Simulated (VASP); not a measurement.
# K2NaScF6 (Fm-3m) in VASP: further runs

The runs below take K2NaScF6 through single point, with r2SCAN.

Program: VASP 6.6.1. These are calculated values, not measurements. Logs are shortened: lines on timing, memory, paths and dates and some standing lists are left out, and cuts for length are marked.

## Step 1: The cell of the first run

Symmetry: Fm-3m, No. 225, cubic system. The conventional cell has a = 8.442 Å, b = 8.442 Å, c = 8.442 Å, α = 90.00°, β = 90.00°, γ = 90.00°. Within 3.9 Å of K (site symmetry -43m) lie 12 F at 2.99 Å and 4 Na at 3.66 Å and 4 Sc at 3.66 Å. Within 2.9 Å of Na (site symmetry m-3m) lie 6 F at 2.21 Å. Within 2.7 Å of Sc (site symmetry m-3m) lie 6 F at 2.01 Å. F (site symmetry 4mm) has 1 Sc at 2.01 Å and 1 Na at 2.21 Å within 2.7 Å.

## Step 2: Single point, r2SCAN

The input, POSCAR:

```
K2NaScF6
1.0
    0.0000000000      4.2212077300      4.2212077300
    4.2212077300      0.0000000000      4.2212077300
    4.2212077300      4.2212077300      0.0000000000
K Na Sc F
2 1 1 6
Direct
    0.2500000000      0.2500000000      0.2500000000
    0.7500000000      0.7500000000      0.7500000000
    0.5000000000      0.5000000000      0.5000000000
    0.0000000000      0.0000000000      0.0000000000
    0.7622225300      0.2377774700      0.2377774700
    0.2377774700      0.7622225300      0.2377774700
    0.2377774700      0.7622225300      0.7622225300
    0.7622225300      0.2377774700      0.7622225300
    0.2377774700      0.2377774700      0.7622225300
    0.7622225300      0.7622225300      0.2377774700
```

The input, INCAR.step1:

```
PREC = Accurate ; ENCUT = 520
ISMEAR = -1 ; SIGMA = 0.02
LREAL = F ; LASPH = T
NELM = 80 ; NBANDS = 50
GGA = PE ; ALGO = Normal
EDIFF = 1E-4 ; LWAVE = T
LCHARG = F
```

The input, INCAR.step2:

```
PREC = Accurate ; ENCUT = 520
EDIFF = 1E-7 ; ISMEAR = -1
SIGMA = 0.02 ; LREAL = F
LASPH = T ; NELM = 80
ALGO = Normal ; ISIF = 2
LWAVE = F ; LCHARG = T
METAGGA = R2SCAN ; LMIXTAU = T
LELF = T ; LVHAR = T
NBANDS = 50 ; ISTART = 1
```

The input, KPOINTS:

```
Automatic mesh
0
Gamma
  6 6 6
```

Potentials or basis: VASP PAW PBE potentials, release 64 (K_sv, Na_pv, Sc_sv, F).

Run with:

```bash
> cat potpaw_PBE.64/K_sv/POTCAR potpaw_PBE.64/Na_pv/POTCAR potpaw_PBE.64/Sc_sv/POTCAR potpaw_PBE.64/F/POTCAR > POTCAR
> cp INCAR.step1 INCAR
> mpirun -np 1 vasp_std > vasp.out
> cp INCAR.step2 INCAR
> mpirun -np 1 vasp_std > vasp.out
```

OUTCAR:

```text
PREC = Accurate
   ENCUT = 520
   EDIFF = 1E-7
   ISMEAR = -1
   LREAL = F
   LASPH = T
   NELM = 80
   ISIF = 2
   METAGGA = R2SCAN
   ISTART = 1

 ion  position               nearest neighbor table
   1  0.250  0.250  0.250-
   2  0.750  0.750  0.750-
   3  0.500  0.500  0.500-   5 2.21   6 2.21   7 2.21   8 2.21   9 2.21  10 2.21
   4  0.000  0.000  0.000-   5 2.01   6 2.01   7 2.01   8 2.01   9 2.01  10 2.01
   5  0.762  0.238  0.238-   4 2.01   3 2.21
   6  0.238  0.762  0.238-   4 2.01   3 2.21
   7  0.238  0.762  0.762-   4 2.01   3 2.21
   8  0.762  0.238  0.762-   4 2.01   3 2.21
   9  0.238  0.238  0.762-   4 2.01   3 2.21
  10  0.762  0.762  0.238-   4 2.01   3 2.21

  LATTYP: Found a face centered cubic cell.
 ALAT       =     8.4424154600

  Lattice vectors:

 A1 = (   0.0000000000,   4.2212077300,   4.2212077300)
 A2 = (   4.2212077300,   0.0000000000,   4.2212077300)
 A3 = (   4.2212077300,   4.2212077300,   0.0000000000)

Analysis of symmetry for initial positions (statically):
=====================================================================
 Subroutine PRICEL returns:
 Original cell was already a primitive cell.

 Routine SETGRP: Setting up the symmetry group for a
 face centered cubic supercell.

 Subroutine GETGRP returns: Found 48 space group operations
 (whereof 48 operations were pure point group operations)
 out of a pool of 48 trial point group operations.

The static configuration has the point symmetry O_h .

Analysis of symmetry for dynamics (positions and initial velocities):
=====================================================================
 Subroutine PRICEL returns:
 Original cell was already a primitive cell.

 Routine SETGRP: Setting up the symmetry group for a
 face centered cubic supercell.

 Subroutine GETGRP returns: Found 48 space group operations
 (whereof 48 operations were pure point group operations)
 out of a pool of 48 trial point group operations.

The dynamic configuration has the point symmetry O_h .

 Subroutine INISYM returns: Found 48 space group operations
 (whereof 48 operations are pure point group operations),
 and found     1 'primitive' translations

----------------------------------------------------------------------------------------

                                     Primitive cell

  volume of cell :     150.4320

  direct lattice vectors                    reciprocal lattice vectors
     0.000000000  4.221207730  4.221207730    -0.118449513  0.118449513  0.118449513
     4.221207730  0.000000000  4.221207730     0.118449513 -0.118449513  0.118449513
     4.221207730  4.221207730  0.000000000     0.118449513  0.118449513 -0.118449513

  length of vectors
     5.969689221  5.969689221  5.969689221     0.205160575  0.205160575  0.205160575

  position of ions in fractional coordinates (direct lattice)
     0.250000000  0.250000000  0.250000000
     0.750000000  0.750000000  0.750000000
     0.500000000  0.500000000  0.500000000
     0.000000000  0.000000000  0.000000000
     0.762222530  0.237777470  0.237777470
     0.237777470  0.762222530  0.237777470
     0.237777470  0.762222530  0.762222530
     0.762222530  0.237777470  0.762222530
     0.237777470  0.237777470  0.762222530
     0.762222530  0.762222530  0.237777470

  ion indices of the primitive-cell ions
   primitive index   ion index
                 1           1
                 2           2
                 3           3
                 4           4
                 5           5
                 6           6
                 7           7
                 8           8
                 9           9
                10          10

----------------------------------------------------------------------------------------

 KPOINTS: Automatic mesh

Automatic generation of k-mesh.
 Grid dimensions read from file:
 generate k-points for:    6    6    6

 Generating k-lattice:

  Cartesian coordinates                     Fractional coordinates (reciprocal lattice)
    -0.019741586  0.019741586  0.019741586     0.166666667  0.000000000  0.000000000
     0.019741586 -0.019741586  0.019741586     0.000000000  0.166666667  0.000000000
     0.019741586  0.019741586 -0.019741586     0.000000000  0.000000000  0.166666667

  Length of vectors
     0.034193429  0.034193429  0.034193429

  Shift w.r.t. Gamma in fractional coordinates (k-lattice)
     0.000000000  0.000000000  0.000000000

 Subroutine IBZKPT returns following result:
 ===========================================

 Found     16 irreducible k-points:

 Following reciprocal coordinates:
            Coordinates               Weight
  0.000000  0.000000  0.000000      1.000000
  0.166667  0.000000  0.000000      8.000000
  0.333333  0.000000  0.000000      8.000000
  0.500000  0.000000  0.000000      4.000000
  0.166667  0.166667  0.000000      6.000000
  0.333333  0.166667  0.000000     24.000000
[... 8 lines left out ...]
 -0.333333  0.333333  0.166667     24.000000
 -0.333333  0.500000  0.166667     12.000000
   k-points           NKPTS =     16   k-points in BZ     NKDIM =     16   number of bands    NBANDS=     50
   number of dos      NEDOS =    301   number of ions     NIONS =     10
   total plane-waves  NPLWV = 110592
   dimension x,y,z NGX =    48 NGY =   48 NGZ =   48
   dimension x,y,z NGXF=    96 NGYF=   96 NGZF=   96
   ions per type =               2   1   1   6
   NGX,Y,Z   is equivalent  to a cutoff of  13.37, 13.37, 13.37 a.u.
   NGXF,Y,Z  is equivalent  to a cutoff of  26.73, 26.73, 26.73 a.u.
 SYSTEM =  unknown system
   PREC   = accura    normal or accurate (medium, high low for compatibility)
   ISTART =      1    job   : 0-new  1-cont  2-samecut
   ICHARG =      0    charge: 1-file 2-atom 10-const
   ISPIN  =      1    spin polarized calculation?
   LNONCOLLINEAR =      F non collinear calculations
   LSORBIT =      F    spin-orbit coupling
   LASPH  =      T    aspherical Exc in radial PAW
   ENCUT  =  520.0 eV  38.22 Ry    6.18 a.u.  11.10 11.10 11.10*2*pi/ulx,y,z
   NELM   =     80;   NELMIN=  2; NELMDL=  0     # of ELM steps
   EDIFF  = 0.1E-06   stopping-criterion for ELM
   LREAL  =      F    real-space projection
   EDIFFG = 0.1E-05   stopping-criterion for IOM
   NSW    =      0    number of steps for IOM
   IBRION =     -1    ionic relax: 0-MD 1-quasi-New 2-CG
   NFREE  =      0    steps in history (QN), initial steepest desc. (CG)
   ISIF   =      2    stress and relaxation
   ISYM   =      2    0-nonsym 1-usesym 2-fastsym
   POTIM  = 0.5000    time-step for ionic-motion
   TEBEG  =    0.0;   TEEND  =   0.0 temperature during run
   PSTRESS=    0.0 pullay stress
   NELECT =      78.0000    total number of electrons
   NUPDOWN=      -1.0000    fix difference up-down
   EMIN   =  10.00;   EMAX   =-10.00  energy-range for DOS
   EFERMI =   0.00;   METHOD = LEGACY
   ISMEAR =    -1;   SIGMA  =   0.02  broadening in eV -4-tet -1-fermi 0-gaus
   EFERMI_NEDOS =   21; number of points for ismear=-14 and -15
   IALGO  =     38    algorithm
   IMIX   =      4    mixing-type and parameters
     AMIX     =   0.40;   BMIX     =  1.00
     AMIX_MAG =   1.60;   BMIX_MAG =  1.00
  volume/ion in A,a.u.               =      15.04       101.52
  Fermi-wavevector in a.u.,A,eV,Ry     =   1.315204  2.485374 23.534819  1.729760
  Thomas-Fermi vector in A             =   2.445403
   LORBIT       =      0    0 simple, 1 ext, 2 COOP (PROOUT), +10 PAW based schemes
   METAGGA = R2SCAN    functional components
   LHFCALC =     F    Hartree Fock is set to
   AEXX    =    0.0000 exact exchange contribution
   IVDW    =     0    specifies the selected vdW correction
   LEPSILON=     F    determine dielectric tensor
   LRPA    =     F    only Hartree local field effects (RPA)
 non-spin polarized calculation
  energy-cutoff  :      520.00
  volume of cell :      150.43
 maximum number of plane-waves:      4088
 NGX is ok and might be reduce to    48
   NGX = 23   NGY = 23   NGZ = 23

 number of electron      78.0000026 magnetization

 Free energy of the ion-electron system (eV)
  ---------------------------------------------------
  ext. energy  EPLUGINS =         0.00000000
  ---------------------------------------------------
  free energy    TOTEN  =       -81.29408661 eV

  energy without entropy =      -81.29408661  energy(sigma->0) =      -81.29408661

 E-fermi :  -2.3937     XC(G=0):  -9.5613

 val. band max:       -2.9997163858   @ k =   0.0000   0.0000   0.0000
 cond. band min:       4.9036284509   @ k =   0.0000   0.0000   0.0000
 fundamental gap:      7.9033448368
 Fermi energy:        -2.3936510905

 k-point     1 :       0.0000    0.0000    0.0000
  band No.  band energies     occupation
      1     -50.2221      2.00000
      2     -30.0110      2.00000
      3     -29.9876      2.00000
      4     -28.2624      2.00000
      5     -28.2623      2.00000
      6     -28.2623      2.00000
[... 42 lines left out ...]
     49       8.2891      0.00000
     50       8.2891      0.00000

 k-point     2 :       0.1667    0.0000    0.0000
  band No.  band energies     occupation
      1     -50.2221      2.00000
      2     -30.0093      2.00000
      3     -29.9888      2.00000
      4     -28.2625      2.00000
      5     -28.2620      2.00000
      6     -28.2620      2.00000
[... 42 lines left out ...]
     49       8.5001      0.00000
     50       8.5001      0.00000

 k-point     3 :       0.3333    0.0000    0.0000
  band No.  band energies     occupation
      1     -50.2221      2.00000
      2     -30.0048      2.00000
      3     -29.9926      2.00000
      4     -28.2629      2.00000
      5     -28.2613      2.00000
      6     -28.2612      2.00000
[... 42 lines left out ...]
     49       8.9046      0.00000
     50       8.9046      0.00000

 k-point     4 :       0.5000    0.0000    0.0000
  band No.  band energies     occupation
      1     -50.2221      2.00000
      2     -29.9991      2.00000
      3     -29.9978      2.00000
      4     -28.2631      2.00000
      5     -28.2609      2.00000
      6     -28.2608      2.00000
[... 575 lines left out ...]
 k-point    15 :      -0.3333    0.3333    0.1667
  band No.  band energies     occupation
      1     -50.2221      2.00000
      2     -29.9984      2.00000
      3     -29.9981      2.00000
      4     -28.2627      2.00000
      5     -28.2616      2.00000
      6     -28.2616      2.00000
[... 42 lines left out ...]
     49       8.9119      0.00000
     50       8.9391      0.00000

 k-point    16 :      -0.3333    0.5000    0.1667
  band No.  band energies     occupation
      1     -50.2221      2.00000
      2     -30.0005      2.00000
      3     -29.9958      2.00000
      4     -28.2627      2.00000
      5     -28.2625      2.00000
      6     -28.2612      2.00000
[... 42 lines left out ...]
     49       8.8445      0.00000
     50       9.2127      0.00000

------------------------ aborting loop because EDIFF is reached ----------------------------------------

  FORCE on cell =-STRESS in cart. coord.  units (eV):
  Direction    XX          YY          ZZ          XY          YZ          ZX
  --------------------------------------------------------------------------------------
  -------------------------------------------------------------------------------------
  Total        0.0821917      0.0821917      0.0821917     -0.0000000     -0.0000000     -0.0000000
  in kB        0.8753840      0.8753840      0.8753840     -0.0000000     -0.0000000     -0.0000000
  external PRESSURE =       0.8753840 kB  Pullay stress =       0.0000000 kB

 VOLUME and BASIS-vectors are now :
 -----------------------------------------------------------------------------
  energy-cutoff  :      520.00
  volume of cell :      150.43
      direct lattice vectors                 reciprocal lattice vectors
     0.000000000  4.221207730  4.221207730    -0.118449513  0.118449513  0.118449513
     4.221207730  0.000000000  4.221207730     0.118449513 -0.118449513  0.118449513
     4.221207730  4.221207730  0.000000000     0.118449513  0.118449513 -0.118449513

 POSITION                                       TOTAL-FORCE (eV/Angst)
 -----------------------------------------------------------------------------------
      2.11060      2.11060      2.11060         0.000000      0.000000     -0.000000
      6.33181      6.33181      6.33181        -0.000000      0.000000      0.000000
      4.22121      4.22121      4.22121         0.000000     -0.000000      0.000000
      0.00000      0.00000      0.00000         0.000000     -0.000000     -0.000000
      2.00742      4.22121      4.22121         0.122274     -0.000000      0.000000
      4.22121      2.00742      4.22121         0.000000      0.122274      0.000000
      6.43500      4.22121      4.22121        -0.122274     -0.000000      0.000000
      4.22121      6.43500      4.22121         0.000000     -0.122274      0.000000
      4.22121      4.22121      2.00742         0.000000     -0.000000      0.122274
      4.22121      4.22121      6.43500         0.000000     -0.000000     -0.122274
 -----------------------------------------------------------------------------------
    total drift:                                0.000000      0.000000      0.000000

  FREE ENERGIE OF THE ION-ELECTRON SYSTEM (eV)
  ---------------------------------------------------
  free  energy   TOTEN  =       -81.2940866122 eV

  energy  without entropy=      -81.2940866122  energy(sigma->0) =      -81.29408661
```

Wall time 5.6 min (1 thread of Intel Xeon 6975P-C (Granite Rapids), shared host); peak memory 0.44 GiB.

Results:

```
Free energy            : -81.2941 eV
Pressure               : 0.1 GPa
Largest force          : 0.122 eV/Å
Band gap on the k mesh : 7.90 eV
```

Forces in eV/Å, atoms in the order of the input:
```
K    0.000  0.000  0.000
K    0.000  0.000  0.000
Na   0.000  0.000  0.000
Sc   0.000  0.000  0.000
F    0.122  0.000  0.000
F    0.000  0.122  0.000
F   -0.122  0.000  0.000
F    0.000 -0.122  0.000
F    0.000  0.000  0.122
F    0.000  0.000 -0.122
```

Caveat: the PAW data sets were made with another functional, which shifts forces and pressure a little.

[end of part 1 of 2]
